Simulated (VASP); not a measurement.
# HfRh3 (Pm-3m) in VASP: single point with LDA

Aim: the single point of HfRh3 with LDA.

All numbers are computed with VASP 6.6.1; they aren't measurements. Logs are shortened: lines on timing, memory, paths and dates and some standing lists are left out, and cuts for length are marked.

## (1) The cell of the first run

It takes space group Pm-3m (No. 221, cubic). Conventional cell: a = 3.911 Å, b = 3.911 Å, c = 3.911 Å, α = 90.00°, β = 90.00°, γ = 90.00°. Hf (site symmetry m-3m) has 12 Rh at 2.77 Å within 3.6 Å. Rh (site symmetry 4/mmm) has 4 Hf at 2.77 Å and 8 Rh at 2.77 Å within 3.6 Å.

## (2) Single point, LDA

Input file POSCAR:

```
HfRh3
1.0
    3.9110000000      0.0000000000      0.0000000000
    0.0000000000      3.9110000000      0.0000000000
    0.0000000000      0.0000000000      3.9110000000
Hf Rh
1 3
Direct
    0.0000000000      0.0000000000      0.0000000000
    0.5000000000      0.5000000000      0.0000000000
    0.5000000000      0.0000000000      0.5000000000
    0.0000000000      0.5000000000      0.5000000000
```

Input file INCAR.step1:

```
SYSTEM = HfRh3
PREC = Accurate
ENCUT = 520
EDIFF = 1E-6
ISMEAR = -1
SIGMA = 0.05
LREAL = .False.
LASPH = .True.
NELM = 60
ALGO = Normal
ISIF = 2
LWAVE = .False.
LCHARG = .True.
LMAXMIX = 4
NBANDS = 36
```

Input file KPOINTS.step1:

```
regular mesh
0
Gamma
  10 10 10
  0 0 0
```

Input file INCAR.step2:

```
SYSTEM = HfRh3
PREC = Accurate
ENCUT = 520
EDIFF = 1E-6
ISMEAR = -5
SIGMA = 0.05
LREAL = .False.
LASPH = .True.
NELM = 60
ALGO = Normal
ISIF = 2
LWAVE = .False.
LCHARG = .False.
LMAXMIX = 4
LORBIT = 11
NBANDS = 36
NEDOS = 1001
ICHARG = 11
```

Input file KPOINTS.step2:

```
regular mesh
0
Gamma
  15 15 15
  0 0 0
```

Potentials or basis: VASP PAW LDA potentials, release 64 (Hf_pv, Rh_pv).

The run is started by

```
$ cat potpaw_LDA.64/Hf_pv/POTCAR potpaw_LDA.64/Rh_pv/POTCAR > POTCAR
$ cp INCAR.step1 INCAR
$ cp KPOINTS.step1 KPOINTS
$ mpirun -np 1 vasp_std > vasp.out
$ cp INCAR.step2 INCAR
$ cp KPOINTS.step2 KPOINTS
$ mpirun -np 1 vasp_std > vasp.out
```

OUTCAR:

```text
SYSTEM = HfRh3
   PREC = Accurate
   ENCUT = 520
   EDIFF = 1E-6
   ISMEAR = -5
   LREAL = .False.
   LASPH = .True.
   NELM = 60
   ISIF = 2
   LORBIT = 11
   ICHARG = 11

 ion  position               nearest neighbor table
   1  0.000  0.000  0.000-   2 2.77   3 2.77   4 2.77   3 2.77   4 2.77   2 2.77   4 2.77   4 2.77
                             2 2.77   3 2.77   3 2.77   2 2.77
   2  0.500  0.500  0.000-   1 2.77   3 2.77   4 2.77   3 2.77   4 2.77   1 2.77   3 2.77   3 2.77
                             1 2.77   4 2.77   4 2.77   1 2.77
   3  0.500  0.000  0.500-   1 2.77   2 2.77   4 2.77   1 2.77   2 2.77   2 2.77   4 2.77   2 2.77
                             1 2.77   4 2.77   1 2.77   4 2.77
   4  0.000  0.500  0.500-   1 2.77   2 2.77   3 2.77   1 2.77   2 2.77   1 2.77   3 2.77   1 2.77
                             2 2.77   3 2.77   2 2.77   3 2.77

  LATTYP: Found a simple cubic cell.
 ALAT       =     3.9110000000

  Lattice vectors:

 A1 = (   3.9110000000,   0.0000000000,   0.0000000000)
 A2 = (   0.0000000000,   3.9110000000,   0.0000000000)
 A3 = (   0.0000000000,   0.0000000000,   3.9110000000)

Analysis of symmetry for initial positions (statically):
=====================================================================
 Subroutine PRICEL returns:
 Original cell was already a primitive cell.

 Routine SETGRP: Setting up the symmetry group for a
 simple cubic supercell.

 Subroutine GETGRP returns: Found 48 space group operations
 (whereof 48 operations were pure point group operations)
 out of a pool of 48 trial point group operations.

The static configuration has the point symmetry O_h .

Analysis of symmetry for dynamics (positions and initial velocities):
=====================================================================
 Subroutine PRICEL returns:
 Original cell was already a primitive cell.

 Routine SETGRP: Setting up the symmetry group for a
 simple cubic supercell.

 Subroutine GETGRP returns: Found 48 space group operations
 (whereof 48 operations were pure point group operations)
 out of a pool of 48 trial point group operations.

The dynamic configuration has the point symmetry O_h .

 Subroutine INISYM returns: Found 48 space group operations
 (whereof 48 operations are pure point group operations),
 and found     1 'primitive' translations

----------------------------------------------------------------------------------------

                                     Primitive cell

  volume of cell :      59.8223

  direct lattice vectors                    reciprocal lattice vectors
     3.911000000  0.000000000  0.000000000     0.255689082  0.000000000  0.000000000
     0.000000000  3.911000000  0.000000000     0.000000000  0.255689082  0.000000000
     0.000000000  0.000000000  3.911000000     0.000000000  0.000000000  0.255689082

  length of vectors
     3.911000000  3.911000000  3.911000000     0.255689082  0.255689082  0.255689082

  position of ions in fractional coordinates (direct lattice)
     0.000000000  0.000000000  0.000000000
     0.500000000  0.500000000  0.000000000
     0.500000000  0.000000000  0.500000000
     0.000000000  0.500000000  0.500000000

  ion indices of the primitive-cell ions
   primitive index   ion index
                 1           1
                 2           2
                 3           3
                 4           4

----------------------------------------------------------------------------------------

 KPOINTS: regular mesh

Automatic generation of k-mesh.
 Grid dimensions read from file:
 generate k-points for:   15   15   15

 Generating k-lattice:

  Cartesian coordinates                     Fractional coordinates (reciprocal lattice)
     0.017045939  0.000000000  0.000000000     0.066666667  0.000000000  0.000000000
     0.000000000  0.017045939  0.000000000     0.000000000  0.066666667  0.000000000
     0.000000000  0.000000000  0.017045939     0.000000000  0.000000000  0.066666667

  Length of vectors
     0.017045939  0.017045939  0.017045939

  Shift w.r.t. Gamma in fractional coordinates (k-lattice)
     0.000000000  0.000000000  0.000000000

 TETIRR: Found   1667 inequivalent tetrahedra from    20250

 Subroutine IBZKPT returns following result:
 ===========================================

 Found    120 irreducible k-points:

 Following reciprocal coordinates:
            Coordinates               Weight
  0.000000  0.000000  0.000000      1.000000
  0.066667  0.000000  0.000000      6.000000
  0.133333  0.000000  0.000000      6.000000
  0.200000  0.000000  0.000000      6.000000
  0.266667  0.000000  0.000000      6.000000
  0.333333  0.000000  0.000000      6.000000
[... 16 lines left out ...]
  0.266667  0.200000  0.000000     24.000000
  0.333333  0.200000  0.000000     24.000000
 [... further k-points ...]
   k-points           NKPTS =    120   k-points in BZ     NKDIM =    120   number of bands    NBANDS=     36
   number of dos      NEDOS =   1001   number of ions     NIONS =      4
   total plane-waves  NPLWV =  27000
   dimension x,y,z NGX =    30 NGY =   30 NGZ =   30
   dimension x,y,z NGXF=    60 NGYF=   60 NGZF=   60
   ions per type =               1   3
   NGX,Y,Z   is equivalent  to a cutoff of  12.75, 12.75, 12.75 a.u.
   NGXF,Y,Z  is equivalent  to a cutoff of  25.50, 25.50, 25.50 a.u.
 SYSTEM =  HfRh3
   PREC   = accura    normal or accurate (medium, high low for compatibility)
   ISTART =      0    job   : 0-new  1-cont  2-samecut
   ICHARG =     11    charge: 1-file 2-atom 10-const
   ISPIN  =      1    spin polarized calculation?
   LNONCOLLINEAR =      F non collinear calculations
   LSORBIT =      F    spin-orbit coupling
   LASPH  =      T    aspherical Exc in radial PAW
   ENCUT  =  520.0 eV  38.22 Ry    6.18 a.u.   7.27  7.27  7.27*2*pi/ulx,y,z
   NELM   =     60;   NELMIN=  2; NELMDL=  0     # of ELM steps
   EDIFF  = 0.1E-05   stopping-criterion for ELM
   LREAL  =      F    real-space projection
   EDIFFG = 0.1E-04   stopping-criterion for IOM
   NSW    =      0    number of steps for IOM
   IBRION =     -1    ionic relax: 0-MD 1-quasi-New 2-CG
   NFREE  =      0    steps in history (QN), initial steepest desc. (CG)
   ISIF   =      2    stress and relaxation
   ISYM   =      2    0-nonsym 1-usesym 2-fastsym
   POTIM  = 0.5000    time-step for ionic-motion
   TEBEG  =    0.0;   TEEND  =   0.0 temperature during run
   PSTRESS=    0.0 pullay stress
   NELECT =      55.0000    total number of electrons
   NUPDOWN=      -1.0000    fix difference up-down
   EMIN   =  10.00;   EMAX   =-10.00  energy-range for DOS
   EFERMI =   0.00;   METHOD = LEGACY
   ISMEAR =    -5;   SIGMA  =   0.05  broadening in eV -4-tet -1-fermi 0-gaus
   EFERMI_NEDOS =   21; number of points for ismear=-14 and -15
   IALGO  =     38    algorithm
   IMIX   =      4    mixing-type and parameters
     AMIX     =   0.40;   BMIX     =  1.00
     AMIX_MAG =   1.60;   BMIX_MAG =  1.00
  volume/ion in A,a.u.               =      14.96       100.93
  Fermi-wavevector in a.u.,A,eV,Ry     =   1.591871  3.008200 34.477894  2.534054
  Thomas-Fermi vector in A             =   2.690344
   LORBIT       =     11    0 simple, 1 ext, 2 COOP (PROOUT), +10 PAW based schemes
   GGA     = CA    functional components
   LHFCALC =     F    Hartree Fock is set to
   AEXX    =    0.0000 exact exchange contribution
   IVDW    =     0    specifies the selected vdW correction
   LEPSILON=     F    determine dielectric tensor
   LRPA    =     F    only Hartree local field effects (RPA)
 non-spin polarized calculation
 Fermi weights with tetrahedron method with Bloechl corrections
  energy-cutoff  :      520.00
  volume of cell :       59.82
 maximum number of plane-waves:      1628
 NGX is ok and might be reduce to    30

 number of electron      55.0000001 magnetization

 Free energy of the ion-electron system (eV)
  ---------------------------------------------------
  ext. energy  EPLUGINS =         0.00000000
  ---------------------------------------------------
  free energy    TOTEN  =       -39.76435181 eV

  energy without entropy =      -39.76435181  energy(sigma->0) =      -39.76435181

 E-fermi :   9.5177     XC(G=0): -13.7232

 val. band max:        9.5206689871   @ k =   0.2667   0.1333   0.0000
 cond. band min:       9.5202612101   @ k =   0.3333   0.2000   0.2000
 fundamental gap:     -0.0004077770
 Fermi energy:         9.5177224836

 k-point     1 :       0.0000    0.0000    0.0000
  band No.  band energies     occupation
      1     -36.5473      2.00000
      2     -36.5473      2.00000
      3     -36.5473      2.00000
      4     -36.3336      2.00000
      5     -36.3336      2.00000
      6     -36.3336      2.00000
[... 28 lines left out ...]
     35      15.5789      0.00000
     36      15.5789      0.00000

 k-point     2 :       0.0667    0.0000    0.0000
  band No.  band energies     occupation
      1     -36.5448      2.00000
      2     -36.5448      2.00000
      3     -36.5434      2.00000
      4     -36.3343      2.00000
      5     -36.3343      2.00000
      6     -36.3339      2.00000
[... 28 lines left out ...]
     35      15.6784      0.00000
     36      15.6784      0.00000

 k-point     3 :       0.1333    0.0000    0.0000
  band No.  band energies     occupation
      1     -36.5376      2.00000
      2     -36.5376      2.00000
      3     -36.5318      2.00000
      4     -36.3365      2.00000
      5     -36.3365      2.00000
      6     -36.3346      2.00000
[... 28 lines left out ...]
     35      16.0141      0.00000
     36      16.0141      0.00000
[... 742 lines left out ...]
 k-point    23 :       0.2667    0.2000    0.0000
  band No.  band energies     occupation
      1     -36.5267      2.00000
      2     -36.4901      2.00000
      3     -36.4455      2.00000
      4     -36.3914      2.00000
      5     -36.3486      2.00000
      6     -36.2957      2.00000
[... 28 lines left out ...]
     35      16.3983      0.00000
     36      18.6886      0.00000

 k-point    24 :       0.3333    0.2000    0.0000
  band No.  band energies     occupation
      1     -36.5151      2.00000
      2     -36.4737      2.00000
      3     -36.4318      2.00000
      4     -36.4007      2.00000
      5     -36.3542      2.00000
      6     -36.2933      2.00000
[... 28 lines left out ...]
     35      16.7586      0.00000
     36      18.6943      0.00000

 [... further k-points ...]

------------------------ aborting loop because EDIFF is reached ----------------------------------------

  FORCE on cell =-STRESS in cart. coord.  units (eV):
  Direction    XX          YY          ZZ          XY          YZ          ZX
  --------------------------------------------------------------------------------------
  -------------------------------------------------------------------------------------
  Total       -3.9691570     -3.9691570     -3.9691570      0.0000000     -0.0000000      0.0000000
  in kB     -106.3029727   -106.3029727   -106.3029727      0.0000000     -0.0000000      0.0000000
  external PRESSURE =    -106.3029727 kB  Pullay stress =       0.0000000 kB

 VOLUME and BASIS-vectors are now :
 -----------------------------------------------------------------------------
  energy-cutoff  :      520.00
  volume of cell :       59.82
      direct lattice vectors                 reciprocal lattice vectors
     3.911000000  0.000000000  0.000000000     0.255689082  0.000000000  0.000000000
     0.000000000  3.911000000  0.000000000     0.000000000  0.255689082  0.000000000
     0.000000000  0.000000000  3.911000000     0.000000000  0.000000000  0.255689082

 POSITION                                       TOTAL-FORCE (eV/Angst)
 -----------------------------------------------------------------------------------
      0.00000      0.00000      0.00000         0.000000      0.000000      0.000000
      1.95550      1.95550      0.00000         0.000000      0.000000      0.000000
      1.95550      0.00000      1.95550         0.000000      0.000000      0.000000
      0.00000      1.95550      1.95550         0.000000      0.000000      0.000000
 -----------------------------------------------------------------------------------
    total drift:                                0.000000      0.000000     -0.000000

  FREE ENERGIE OF THE ION-ELECTRON SYSTEM (eV)
  ---------------------------------------------------
  free  energy   TOTEN  =       -39.7643518063 eV

  energy  without entropy=      -39.7643518063  energy(sigma->0) =      -39.76435181

 total charge

# of ion       s       p       d       tot
------------------------------------------
    1        0.404   6.524   1.641   8.570
    2        0.428   6.278   7.161  13.867
    3        0.428   6.278   7.161  13.867
    4        0.428   6.278   7.161  13.867
--------------------------------------------------
tot          1.690  25.357  23.123  50.170
```

Wall time 3 min (1 thread of Intel Xeon Platinum 8259CL at 2.50GHz (Skylake/Cascade Lake), shared host); peak memory 0.31 GiB.

What came out:

```
Valence electrons inside the program's atomic spheres : Hf 8.57; Rh 13.87
```

Levels at points of the mesh, in eV from the Fermi level:
```tsv
k point	band 25	band 26	band 27	band 28	band 29	band 30
(0.00, 0.00, 0.00)	0.69	1.17	1.17	1.17	3.76	3.76
```

Caveat: spin-orbit coupling is left out, which moves the levels of the heavy elements; tetrahedron occupations give inexact forces and stress in metals.
